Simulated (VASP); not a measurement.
# CdAg (Pm-3m) in VASP: notebook

The runs below take CdAg through single point, with r2SCAN.

All numbers are computed with VASP 6.6.1; they aren't measurements. Logs are shortened: lines on timing, memory, paths and dates and some standing lists are left out, and cuts for length are marked.

### Step 1. The cell of the first run

Symmetry: Pm-3m, No. 221, cubic system. The conventional cell has a = 3.330 Å, b = 3.330 Å, c = 3.330 Å, α = 90.00°, β = 90.00°, γ = 90.00°. Cd (site symmetry m-3m) has 8 Ag at 2.88 Å and 6 Cd at 3.33 Å within 3.8 Å. Within 3.8 Å of Ag (site symmetry m-3m) lie 8 Cd at 2.88 Å and 6 Ag at 3.33 Å.

### Step 2. Single point, r2SCAN

POSCAR reads:

```
CdAg
1.0
    3.3300000000      0.0000000000      0.0000000000
    0.0000000000      3.3300000000      0.0000000000
    0.0000000000      0.0000000000      3.3300000000
Cd Ag
1 1
Direct
    0.5000000000      0.5000000000      0.5000000000
    0.0000000000      0.0000000000      0.0000000000
```

INCAR.step1 reads:

```
SYSTEM = CdAg
PREC = Accurate
ENCUT = 520
ISMEAR = 0
SIGMA = 0.15
LREAL = .False.
LASPH = .True.
NELM = 60
NBANDS = 18
GGA = PE
ALGO = Normal
EDIFF = 1E-4
LWAVE = .True.
LCHARG = .False.
```

INCAR.step2 reads:

```
SYSTEM = CdAg
PREC = Accurate
ENCUT = 520
EDIFF = 1E-6
ISMEAR = 0
SIGMA = 0.15
LREAL = .False.
LASPH = .True.
NELM = 60
ALGO = Normal
ISIF = 2
LWAVE = .False.
LCHARG = .False.
METAGGA = R2SCAN
LMIXTAU = .True.
NBANDS = 18
ISTART = 1
```

KPOINTS reads:

```
Automatic mesh
0
Gamma
  14 14 14
  0 0 0
```

Potentials or basis: VASP PAW PBE potentials, release 64 (Cd, Ag).

Launch:

```console
$ cat potpaw_PBE.64/Cd/POTCAR potpaw_PBE.64/Ag/POTCAR > POTCAR
$ cp INCAR.step1 INCAR
$ mpirun -np 1 vasp_std > vasp.out
$ cp INCAR.step2 INCAR
$ mpirun -np 1 vasp_std > vasp.out
```

OUTCAR:

```text
SYSTEM = CdAg
   PREC = Accurate
   ENCUT = 520
   EDIFF = 1E-6
   ISMEAR = 0
   LREAL = .False.
   LASPH = .True.
   NELM = 60
   ISIF = 2
   METAGGA = R2SCAN
   ISTART = 1

 ion  position               nearest neighbor table
   1  0.500  0.500  0.500-   2 2.88   2 2.88   2 2.88   2 2.88   2 2.88   2 2.88   2 2.88   2 2.88

   2  0.000  0.000  0.000-   1 2.88   1 2.88   1 2.88   1 2.88   1 2.88   1 2.88   1 2.88   1 2.88

  LATTYP: Found a simple cubic cell.
 ALAT       =     3.3300000000

  Lattice vectors:

 A1 = (   3.3300000000,   0.0000000000,   0.0000000000)
 A2 = (   0.0000000000,   3.3300000000,   0.0000000000)
 A3 = (   0.0000000000,   0.0000000000,   3.3300000000)

Analysis of symmetry for initial positions (statically):
=====================================================================
 Subroutine PRICEL returns:
 Original cell was already a primitive cell.

 Routine SETGRP: Setting up the symmetry group for a
 simple cubic supercell.

 Subroutine GETGRP returns: Found 48 space group operations
 (whereof 48 operations were pure point group operations)
 out of a pool of 48 trial point group operations.

The static configuration has the point symmetry O_h .

Analysis of symmetry for dynamics (positions and initial velocities):
=====================================================================
 Subroutine PRICEL returns:
 Original cell was already a primitive cell.

 Routine SETGRP: Setting up the symmetry group for a
 simple cubic supercell.

 Subroutine GETGRP returns: Found 48 space group operations
 (whereof 48 operations were pure point group operations)
 out of a pool of 48 trial point group operations.

The dynamic configuration has the point symmetry O_h .

 Subroutine INISYM returns: Found 48 space group operations
 (whereof 48 operations are pure point group operations),
 and found     1 'primitive' translations

----------------------------------------------------------------------------------------

                                     Primitive cell

  volume of cell :      36.9260

  direct lattice vectors                    reciprocal lattice vectors
     3.330000000  0.000000000  0.000000000     0.300300300  0.000000000  0.000000000
     0.000000000  3.330000000  0.000000000     0.000000000  0.300300300  0.000000000
     0.000000000  0.000000000  3.330000000     0.000000000  0.000000000  0.300300300

  length of vectors
     3.330000000  3.330000000  3.330000000     0.300300300  0.300300300  0.300300300

  position of ions in fractional coordinates (direct lattice)
     0.500000000  0.500000000  0.500000000
     0.000000000  0.000000000  0.000000000

  ion indices of the primitive-cell ions
   primitive index   ion index
                 1           1
                 2           2

----------------------------------------------------------------------------------------

 KPOINTS: Automatic mesh

Automatic generation of k-mesh.
 Grid dimensions read from file:
 generate k-points for:   14   14   14

 Generating k-lattice:

  Cartesian coordinates                     Fractional coordinates (reciprocal lattice)
     0.021450021  0.000000000  0.000000000     0.071428571  0.000000000  0.000000000
     0.000000000  0.021450021  0.000000000     0.000000000  0.071428571  0.000000000
     0.000000000  0.000000000  0.021450021     0.000000000  0.000000000  0.071428571

  Length of vectors
     0.021450021  0.021450021  0.021450021

  Shift w.r.t. Gamma in fractional coordinates (k-lattice)
     0.000000000  0.000000000  0.000000000

 Subroutine IBZKPT returns following result:
 ===========================================

 Found    120 irreducible k-points:

 Following reciprocal coordinates:
            Coordinates               Weight
  0.000000  0.000000  0.000000      1.000000
  0.071429  0.000000  0.000000      6.000000
  0.142857  0.000000  0.000000      6.000000
  0.214286  0.000000  0.000000      6.000000
  0.285714  0.000000  0.000000      6.000000
  0.357143  0.000000  0.000000      6.000000
[... 16 lines left out ...]
  0.285714  0.214286  0.000000     24.000000
  0.357143  0.214286  0.000000     24.000000
 [... further k-points ...]
   k-points           NKPTS =    120   k-points in BZ     NKDIM =    120   number of bands    NBANDS=     18
   number of dos      NEDOS =    301   number of ions     NIONS =      2
   total plane-waves  NPLWV =  21952
   dimension x,y,z NGX =    28 NGY =   28 NGZ =   28
   dimension x,y,z NGXF=    56 NGYF=   56 NGZF=   56
   ions per type =               1   1
   NGX,Y,Z   is equivalent  to a cutoff of  13.98, 13.98, 13.98 a.u.
   NGXF,Y,Z  is equivalent  to a cutoff of  27.96, 27.96, 27.96 a.u.
 SYSTEM =  CdAg
   PREC   = accura    normal or accurate (medium, high low for compatibility)
   ISTART =      1    job   : 0-new  1-cont  2-samecut
   ICHARG =      0    charge: 1-file 2-atom 10-const
   ISPIN  =      1    spin polarized calculation?
   LNONCOLLINEAR =      F non collinear calculations
   LSORBIT =      F    spin-orbit coupling
   LASPH  =      T    aspherical Exc in radial PAW
   ENCUT  =  520.0 eV  38.22 Ry    6.18 a.u.   6.19  6.19  6.19*2*pi/ulx,y,z
   NELM   =     60;   NELMIN=  2; NELMDL=  0     # of ELM steps
   EDIFF  = 0.1E-05   stopping-criterion for ELM
   LREAL  =      F    real-space projection
   EDIFFG = 0.1E-04   stopping-criterion for IOM
   NSW    =      0    number of steps for IOM
   IBRION =     -1    ionic relax: 0-MD 1-quasi-New 2-CG
   NFREE  =      0    steps in history (QN), initial steepest desc. (CG)
   ISIF   =      2    stress and relaxation
   ISYM   =      2    0-nonsym 1-usesym 2-fastsym
   POTIM  = 0.5000    time-step for ionic-motion
   TEBEG  =    0.0;   TEEND  =   0.0 temperature during run
   PSTRESS=    0.0 pullay stress
   NELECT =      23.0000    total number of electrons
   NUPDOWN=      -1.0000    fix difference up-down
   EMIN   =  10.00;   EMAX   =-10.00  energy-range for DOS
   EFERMI =   0.00;   METHOD = LEGACY
   ISMEAR =     0;   SIGMA  =   0.15  broadening in eV -4-tet -1-fermi 0-gaus
   EFERMI_NEDOS =   21; number of points for ismear=-14 and -15
   IALGO  =     38    algorithm
   IMIX   =      4    mixing-type and parameters
     AMIX     =   0.40;   BMIX     =  1.00
     AMIX_MAG =   1.60;   BMIX_MAG =  1.00
  volume/ion in A,a.u.               =      18.46       124.59
  Fermi-wavevector in a.u.,A,eV,Ry     =   1.398105  2.642036 26.595286  1.954698
  Thomas-Fermi vector in A             =   2.521296
   LORBIT       =      0    0 simple, 1 ext, 2 COOP (PROOUT), +10 PAW based schemes
   METAGGA = R2SCAN    functional components
   LHFCALC =     F    Hartree Fock is set to
   AEXX    =    0.0000 exact exchange contribution
   IVDW    =     0    specifies the selected vdW correction
   LEPSILON=     F    determine dielectric tensor
   LRPA    =     F    only Hartree local field effects (RPA)
 non-spin polarized calculation
 Gauss-broadening in eV      SIGMA  =   0.15
  energy-cutoff  :      520.00
  volume of cell :       36.93
 maximum number of plane-waves:      1021
 NGX is ok and might be reduce to    28
   NGX = 13   NGY = 13   NGZ = 13

 number of electron      22.9999997 magnetization

 Free energy of the ion-electron system (eV)
  ---------------------------------------------------
  ext. energy  EPLUGINS =         0.00000000
  ---------------------------------------------------
  free energy    TOTEN  =       -41.57540813 eV

  energy without entropy =      -41.57084238  energy(sigma->0) =      -41.57312526

 E-fermi :   5.8666     XC(G=0): -12.6774

 val. band max:        5.7371015891   @ k =   0.3571   0.2857   0.0714
 cond. band min:       5.8753276475   @ k =   0.5000   0.5000   0.2143
 fundamental gap:      0.1382260584
 Fermi energy:         5.8665906281

 k-point     1 :       0.0000    0.0000    0.0000
  band No.  band energies     occupation
      1      -4.1122      2.00000
      2      -4.1122      2.00000
      3      -3.3810      2.00000
      4      -3.3810      2.00000
      5      -3.3810      2.00000
      6      -3.2804      2.00000
[... 10 lines left out ...]
     17      16.8789      0.00000
     18      23.4942      0.00000

 k-point     2 :       0.0714    0.0000    0.0000
  band No.  band energies     occupation
      1      -4.1013      2.00000
      2      -4.0844      2.00000
      3      -3.3877      2.00000
      4      -3.3877      2.00000
      5      -3.3751      2.00000
      6      -3.1981      2.00000
[... 10 lines left out ...]
     17      17.4619      0.00000
     18      23.1210      0.00000

 k-point     3 :       0.1429    0.0000    0.0000
  band No.  band energies     occupation
      1      -4.0705      2.00000
      2      -4.0087      2.00000
      3      -3.4064      2.00000
      4      -3.4064      2.00000
      5      -3.3583      2.00000
      6      -2.9503      2.00000
[... 10 lines left out ...]
     17      19.1502      0.00000
     18      22.3057      0.00000

 k-point     4 :       0.2143    0.0000    0.0000
  band No.  band energies     occupation
      1      -4.0250      2.00000
      2      -3.9032      2.00000
      3      -3.4333      2.00000
      4      -3.4333      2.00000
      5      -3.3336      2.00000
      6      -2.5404      2.00000
[... 10 lines left out ...]
     17      21.3050      0.00000
     18      21.4122      0.00000

 k-point     5 :       0.2857    0.0000    0.0000
  band No.  band energies     occupation
      1      -3.9732      2.00000
      2      -3.7891      2.00000
      3      -3.4629      2.00000
      4      -3.4629      2.00000
      5      -3.3059      2.00000
      6      -1.9863      2.00000
[... 10 lines left out ...]
     17      20.5962      0.00000
     18      21.1182      0.00000

 k-point     6 :       0.3571    0.0000    0.0000
  band No.  band energies     occupation
      1      -3.9253      2.00000
      2      -3.6877      2.00000
      3      -3.4894      2.00000
      4      -3.4894      2.00000
      5      -3.2806      2.00000
      6      -1.3384      2.00000
[... 10 lines left out ...]
     17      19.6798      0.00000
     18      19.6798      0.00000

 k-point     7 :       0.4286    0.0000    0.0000
  band No.  band energies     occupation
      1      -3.8913      2.00000
      2      -3.6180      2.00000
      3      -3.5076      2.00000
      4      -3.5076      2.00000
      5      -3.2628      2.00000
      6      -0.7342      2.00000
[... 10 lines left out ...]
     17      18.2404      0.00000
     18      18.2404      0.00000

 k-point     8 :       0.5000    0.0000    0.0000
  band No.  band energies     occupation
      1      -3.8790      2.00000
      2      -3.5931      2.00000
      3      -3.5141      2.00000
      4      -3.5141      2.00000
      5      -3.2564      2.00000
      6      -0.4672      2.00000
[... 10 lines left out ...]
     17      17.5490      0.00000
     18      17.8267      0.00000
[... 229 lines left out ...]
     17      19.7110      0.00000
     18      19.8766      0.00000

 k-point    20 :       0.4286    0.1429    0.0000
  band No.  band energies     occupation
      1      -3.8516      2.00000
      2      -3.6533      2.00000
      3      -3.5430      2.00000
      4      -3.5340      2.00000
      5      -3.3480      2.00000
      6      -0.4584      2.00000
[... 10 lines left out ...]
     17      18.4621      0.00000
     18      19.0523      0.00000

 k-point    21 :       0.5000    0.1429    0.0000
  band No.  band energies     occupation
      1      -3.8414      2.00000
      2      -3.6625      2.00000
      3      -3.5494      2.00000
      4      -3.5100      2.00000
      5      -3.3486      2.00000
      6      -0.1429      2.00000
[... 10 lines left out ...]
     17      17.7572      0.00000
     18      18.7149      0.00000

 k-point    22 :       0.2143    0.2143    0.0000
  band No.  band energies     occupation
      1      -3.9243      2.00000
      2      -3.7173      2.00000
      3      -3.6150      2.00000
      4      -3.5013      2.00000
      5      -3.3655      2.00000
      6      -1.7731      2.00000
[... 10 lines left out ...]
     17      21.0554      0.00000
     18      21.3039      0.00000

 k-point    23 :       0.2857    0.2143    0.0000
  band No.  band energies     occupation
      1      -3.8880      2.00000
      2      -3.6901      2.00000
      3      -3.5966      2.00000
      4      -3.5347      2.00000
      5      -3.3902      2.00000
      6      -1.2661      2.00000
[... 10 lines left out ...]
     17      20.4367      0.00000
     18      21.4486      0.00000

 k-point    24 :       0.3571    0.2143    0.0000
  band No.  band energies     occupation
      1      -3.8580      2.00000
      2      -3.7495      2.00000
      3      -3.5624      2.00000
      4      -3.4903      2.00000
      5      -3.4154      2.00000
      6      -0.7382      2.00000
[... 10 lines left out ...]
     17      19.6483      0.00000
     18      20.0506      0.00000

 [... further k-points ...]

------------------------ aborting loop because EDIFF is reached ----------------------------------------

  FORCE on cell =-STRESS in cart. coord.  units (eV):
  Direction    XX          YY          ZZ          XY          YZ          ZX
  --------------------------------------------------------------------------------------
  -------------------------------------------------------------------------------------
  Total        0.3750546      0.3750546      0.3750546     -0.0000000     -0.0000000     -0.0000000
  in kB       16.2731774     16.2731774     16.2731774     -0.0000000     -0.0000000     -0.0000000
  external PRESSURE =      16.2731774 kB  Pullay stress =       0.0000000 kB

 VOLUME and BASIS-vectors are now :
 -----------------------------------------------------------------------------
  energy-cutoff  :      520.00
  volume of cell :       36.93
      direct lattice vectors                 reciprocal lattice vectors
     3.330000000  0.000000000  0.000000000     0.300300300  0.000000000  0.000000000
     0.000000000  3.330000000  0.000000000     0.000000000  0.300300300  0.000000000
     0.000000000  0.000000000  3.330000000     0.000000000  0.000000000  0.300300300

 POSITION                                       TOTAL-FORCE (eV/Angst)
 -----------------------------------------------------------------------------------
      1.66500      1.66500      1.66500         0.000000      0.000000      0.000000
      0.00000      0.00000      0.00000         0.000000      0.000000      0.000000
 -----------------------------------------------------------------------------------
    total drift:                               -0.000000      0.000000      0.000000

  FREE ENERGIE OF THE ION-ELECTRON SYSTEM (eV)
  ---------------------------------------------------
  free  energy   TOTEN  =       -41.5754081326 eV

  energy  without entropy=      -41.5708423808  energy(sigma->0) =      -41.57312526
```

Wall time 3.6 min (1 thread of Intel Xeon 8259CL, shared host); peak memory 0.23 GiB.

What came out:

```yaml
Free_energy: -41.5754 eV
Pressure: 1.6 GPa
Band_gap_on_the_k_mesh: zero (an odd number of electrons rules out a gap without spin polarisation)
```

Levels at points of the mesh, in eV from the Fermi level:
| k point | band 7 | band 8 | band 9 | band 10 | band 11 | band 12 | band 13 | band 14 | band 15 | band 16 |
| --- | --- | --- | --- | --- | --- | --- | --- | --- | --- | --- |
| (0.00, 0.00, 0.00) | -5.58 | -5.58 | -4.67 | -4.67 | -4.67 | 5.32 | 5.32 | 5.32 | 10.14 | 11.01 |
| (0.50, 0.00, 0.00) | -5.82 | -5.33 | -5.33 | -4.89 | -4.83 | -3.08 | 10.80 | 10.80 | 11.14 | 11.14 |
| (0.50, 0.50, 0.00) | -5.29 | -4.77 | -4.77 | -4.42 | -1.53 | -1.53 | 1.46 | 1.93 | 11.90 | 12.37 |
| (0.50, 0.50, 0.50) | -6.15 | -6.15 | -4.39 | -4.39 | 2.68 | 4.26 | 4.26 | 4.26 | 4.39 | 4.39 |

Caveat: the PAW data sets were made with another functional, which shifts forces and pressure a little.

### Step 3. Single point, r2SCAN

POSCAR is that of step 2.

INCAR.step1 reads:

```
ALGO = Normal ; EDIFF = 1E-4
ENCUT = 520 ; GGA = PE
ISMEAR = 0 ; LASPH = T
LCHARG = F ; LREAL = F
LWAVE = T ; NBANDS = 18
NELM = 60 ; PREC = Accurate
SIGMA = 0.15
```

INCAR.step2 reads:

```
ALGO = Normal ; EDIFF = 1E-6
ENCUT = 520 ; ISIF = 2
ISMEAR = 0 ; ISTART = 1
LASPH = T ; LCHARG = T
LELF = T ; LMIXTAU = T
LREAL = F ; LVHAR = T
LWAVE = F ; METAGGA = R2SCAN
NBANDS = 18 ; NELM = 60
PREC = Accurate ; SIGMA = 0.15
```

KPOINTS reads:

```
k-points
0
Gamma
  16 16 16
```

Potentials or basis: VASP PAW PBE potentials, release 64 (Cd, Ag).

Launch:

```console
$ cat potpaw_PBE.64/Cd/POTCAR potpaw_PBE.64/Ag/POTCAR > POTCAR
$ cp INCAR.step1 INCAR
$ mpirun -np 1 vasp_std > vasp.out
$ cp INCAR.step2 INCAR
$ mpirun -np 1 vasp_std > vasp.out
```

It took 4.7 min on 1 thread of Intel Xeon 8259CL, shared host; peak memory 0.26 GiB.

Results (log left out):

```
Free energy            : -41.5731 eV
Pressure               : 1.7 GPa
Band gap on the k mesh : zero (an odd number of electrons rules out a gap without spin polarisation)
```

Levels at points of the mesh, in eV from the Fermi level:
| k point | band 10 | band 11 | band 12 | band 13 | band 14 | band 15 |
| --- | --- | --- | --- | --- | --- | --- |
| (0.00, 0.00, 0.00) | -4.62 | -4.62 | 5.36 | 5.36 | 5.36 | 10.18 |
| (0.50, 0.00, 0.00) | -4.84 | -4.79 | -3.03 | 10.84 | 10.84 | 11.19 |
| (0.50, 0.50, 0.00) | -4.37 | -1.48 | -1.48 | 1.51 | 1.98 | 11.94 |
| (0.50, 0.50, 0.50) | -4.35 | 2.73 | 4.31 | 4.31 | 4.31 | 4.44 |

Caveat: the PAW data sets were made with another functional, which shifts forces and pressure a little.
